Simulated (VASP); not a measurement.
# TiCuO3 (P4/mmm) in VASP: single point with PBEsol

Aim: the single point of TiCuO3 with PBEsol.

Everything below comes from runs of VASP 6.6.1. Logs are shortened: lines on timing, memory, paths and dates and some standing lists are left out, and cuts for length are marked.

## Step 1: The cell of the first run

The structure is tetragonal, space group P4/mmm (No. 123). The conventional cell has a = 4.014 Å, b = 4.014 Å, c = 3.778 Å, α = 90.00°, β = 90.00°, γ = 90.00°. Ti (site symmetry 4/mmm) has 6 O at 1.89 to 2.01 Å within 2.5 Å. Within 2.7 Å of Cu (site symmetry 4/mmm) lie 4 O at 2.01 Å. O (site symmetry mmm) has 2 Ti at 2.01 Å and 2 Cu at 2.01 Å and 8 O at 2.76 to 2.84 Å within 2.9 Å. Within 2.5 Å of O (site symmetry 4/mmm) lie 2 Ti at 1.89 Å.

## Step 2: Single point, PBEsol

INCAR reads:

```
PREC = Accurate ; ENCUT = 600
EDIFF = 1E-6 ; ISMEAR = -1
SIGMA = 0.1 ; LREAL = F
LASPH = T ; NELM = 120
ALGO = Normal ; ISIF = 2
LWAVE = F ; LCHARG = F
GGA = PS ; NBANDS = 28
GGA_COMPAT = F
```

KPOINTS reads:

```
regular mesh
0
Gamma
  5 5 6
```

POSCAR reads:

```
TiCuO3
1.0
    4.0139390000      0.0000000000      0.0000000000
    0.0000000000      4.0139390000      0.0000000000
    0.0000000000      0.0000000000      3.7776720000
Ti Cu O
1 1 3
Direct
    0.5000000000      0.5000000000      0.5000000000
    0.0000000000      0.0000000000      0.5000000000
    0.5000000000      0.0000000000      0.5000000000
    0.0000000000      0.5000000000      0.5000000000
    0.5000000000      0.5000000000      0.0000000000
```

Potentials or basis: VASP PAW PBE potentials, release 64 (Ti_sv, Cu, O).

On the command line:

```console
> cat potpaw_PBE.64/Ti_sv/POTCAR potpaw_PBE.64/Cu/POTCAR potpaw_PBE.64/O/POTCAR > POTCAR
> mpirun -np 1 vasp_std > vasp.out
```

OUTCAR:

```text
PREC = Accurate
   ENCUT = 600
   EDIFF = 1E-6
   ISMEAR = -1
   LREAL = F
   LASPH = T
   NELM = 120
   ISIF = 2
   GGA = PS

 ion  position               nearest neighbor table
   1  0.500  0.500  0.500-   5 1.89   5 1.89   3 2.01   4 2.01   3 2.01   4 2.01   2 2.84   2 2.84
                             2 2.84   2 2.84
   2  0.000  0.000  0.500-   3 2.01   4 2.01   4 2.01   3 2.01   1 2.84   1 2.84   1 2.84   1 2.84

   3  0.500  0.000  0.500-   1 2.01   2 2.01   1 2.01   2 2.01
   4  0.000  0.500  0.500-   1 2.01   2 2.01   2 2.01   1 2.01
   5  0.500  0.500  0.000-   1 1.89   1 1.89

  LATTYP: Found a simple tetragonal cell.
 ALAT       =     4.0139390000
 C/A-ratio  =     0.9411383681

  Lattice vectors:

 A1 = (   4.0139390000,   0.0000000000,   0.0000000000)
 A2 = (   0.0000000000,   4.0139390000,   0.0000000000)
 A3 = (   0.0000000000,   0.0000000000,   3.7776720000)

Analysis of symmetry for initial positions (statically):
=====================================================================
 Subroutine PRICEL returns:
 Original cell was already a primitive cell.

 Routine SETGRP: Setting up the symmetry group for a
 simple tetragonal supercell.

 Subroutine GETGRP returns: Found 16 space group operations
 (whereof 16 operations were pure point group operations)
 out of a pool of 16 trial point group operations.

The static configuration has the point symmetry D_4h.

Analysis of symmetry for dynamics (positions and initial velocities):
=====================================================================
 Subroutine PRICEL returns:
 Original cell was already a primitive cell.

 Routine SETGRP: Setting up the symmetry group for a
 simple tetragonal supercell.

 Subroutine GETGRP returns: Found 16 space group operations
 (whereof 16 operations were pure point group operations)
 out of a pool of 16 trial point group operations.

The dynamic configuration has the point symmetry D_4h.

 Subroutine INISYM returns: Found 16 space group operations
 (whereof 16 operations are pure point group operations),
 and found     1 'primitive' translations

----------------------------------------------------------------------------------------

                                     Primitive cell
[... 91 lines left out ...]
   LNONCOLLINEAR =      F non collinear calculations
   LSORBIT =      F    spin-orbit coupling
   LASPH  =      T    aspherical Exc in radial PAW
   ENCUT  =  600.0 eV  44.10 Ry    6.64 a.u.   8.02  8.02  7.54*2*pi/ulx,y,z
   NELM   =    120;   NELMIN=  2; NELMDL= -5     # of ELM steps
   EDIFF  = 0.1E-05   stopping-criterion for ELM
   LREAL  =      F    real-space projection
   EDIFFG = 0.1E-04   stopping-criterion for IOM
   NSW    =      0    number of steps for IOM
   IBRION =     -1    ionic relax: 0-MD 1-quasi-New 2-CG
   NFREE  =      0    steps in history (QN), initial steepest desc. (CG)
   ISIF   =      2    stress and relaxation
   ISYM   =      2    0-nonsym 1-usesym 2-fastsym
   POTIM  = 0.5000    time-step for ionic-motion
   TEBEG  =    0.0;   TEEND  =   0.0 temperature during run
   PSTRESS=    0.0 pullay stress
   NELECT =      41.0000    total number of electrons
   NUPDOWN=      -1.0000    fix difference up-down
   EMIN   =  10.00;   EMAX   =-10.00  energy-range for DOS
   EFERMI =   0.00;   METHOD = LEGACY
   ISMEAR =    -1;   SIGMA  =   0.10  broadening in eV -4-tet -1-fermi 0-gaus
   EFERMI_NEDOS =   21; number of points for ismear=-14 and -15
   IALGO  =     38    algorithm
   IMIX   =      4    mixing-type and parameters
     AMIX     =   0.40;   BMIX     =  1.00
     AMIX_MAG =   1.60;   BMIX_MAG =  1.00
  volume/ion in A,a.u.               =      12.17        82.15
  Fermi-wavevector in a.u.,A,eV,Ry     =   1.435096  2.711938 28.021193  2.059500
  Thomas-Fermi vector in A             =   2.554432
   LORBIT       =      0    0 simple, 1 ext, 2 COOP (PROOUT), +10 PAW based schemes
   GGA     = PS    functional components
   LHFCALC =     F    Hartree Fock is set to
   AEXX    =    0.0000 exact exchange contribution
   IVDW    =     0    specifies the selected vdW correction
   LEPSILON=     F    determine dielectric tensor
   LRPA    =     F    only Hartree local field effects (RPA)
 non-spin polarized calculation
  energy-cutoff  :      600.00
  volume of cell :       60.86
 maximum number of plane-waves:      2056
   NGX = 17   NGY = 17   NGZ = 15

 number of electron      41.0000015 magnetization

 Free energy of the ion-electron system (eV)
  ---------------------------------------------------
  ext. energy  EPLUGINS =         0.00000000
  ---------------------------------------------------
  free energy    TOTEN  =       -37.52995599 eV

  energy without entropy =      -37.44788009  energy(sigma->0) =      -37.48891804

 E-fermi :   3.1380     XC(G=0): -10.7203

 val. band max:        3.0945928976   @ k =   0.4000   0.4000   0.3333
 cond. band min:       3.1770336584   @ k =   0.4000   0.4000   0.5000
 fundamental gap:      0.0824407608
 Fermi energy:         3.1380135117

 k-point     1 :       0.0000    0.0000    0.0000
  band No.  band energies     occupation
      1     -53.5449      2.00000
      2     -29.9869      2.00000
      3     -29.9869      2.00000
      4     -29.7123      2.00000
      5     -15.3193      2.00000
      6     -14.5157      2.00000
[... 733 lines left out ...]
     27      11.2679      0.00000
     28      11.8396      0.00000

------------------------ aborting loop because EDIFF is reached ----------------------------------------

  FORCE on cell =-STRESS in cart. coord.  units (eV):
  Direction    XX          YY          ZZ          XY          YZ          ZX
  --------------------------------------------------------------------------------------
  -------------------------------------------------------------------------------------
  Total       -2.4165780     -2.4165780     -1.7334003      0.0000000      0.0000000      0.0000000
  in kB      -63.6129614    -63.6129614    -45.6292850      0.0000000      0.0000000      0.0000000
  external PRESSURE =     -57.6184026 kB  Pullay stress =       0.0000000 kB

 VOLUME and BASIS-vectors are now :
 -----------------------------------------------------------------------------
  energy-cutoff  :      600.00
  volume of cell :       60.86
      direct lattice vectors                 reciprocal lattice vectors
     4.013939000  0.000000000  0.000000000     0.249131838  0.000000000  0.000000000
     0.000000000  4.013939000  0.000000000     0.000000000  0.249131838  0.000000000
     0.000000000  0.000000000  3.777672000     0.000000000  0.000000000  0.264713294

 POSITION                                       TOTAL-FORCE (eV/Angst)
 -----------------------------------------------------------------------------------
      2.00697      2.00697      1.88884         0.000000      0.000000      0.000000
      0.00000      0.00000      1.88884         0.000000      0.000000      0.000000
      2.00697      0.00000      1.88884         0.000000      0.000000      0.000000
      0.00000      2.00697      1.88884         0.000000      0.000000      0.000000
      2.00697      2.00697      0.00000         0.000000      0.000000      0.000000
 -----------------------------------------------------------------------------------
    total drift:                                0.000000     -0.000000     -0.000000

  FREE ENERGIE OF THE ION-ELECTRON SYSTEM (eV)
  ---------------------------------------------------
  free  energy   TOTEN  =       -37.5299559926 eV

  energy  without entropy=      -37.4478800913  energy(sigma->0) =      -37.48891804
```

It took 68 s on 1 thread of Intel Xeon 8259CL, shared host; peak memory 0.21 GiB.

Results:

- Free energy: -37.5300 eV
- Pressure: -5.8 GPa
- Band gap on the k mesh: zero (an odd number of electrons rules out a gap without spin polarisation)

Levels at points of the mesh, in eV from the Fermi level:
```csv
k point,band 19,band 20,band 21,band 22,band 23,band 24
"(0.00, 0.00, 0.00)",-0.55,-0.55,-0.54,1.77,1.83,1.83
"(0.00, 0.00, 0.50)",-1.71,-1.71,-1.67,1.81,3.43,4.02
```

Caveat: the cell stands under tension; the PAW data sets were made with another functional, which shifts forces and pressure a little; an odd number of electrons without spin polarisation forces a metal; a magnetic or distorted state may lie lower; semilocal functionals often make such compounds metallic where correlation or magnetic order opens a gap, which also shifts bond lengths. With open d or f shells a metallic result of PBEsol can be an artefact of self-interaction; +U or a hybrid may open a gap.

The gap in the log of VASP goes by the Fermi energy; the results here count the filled bands.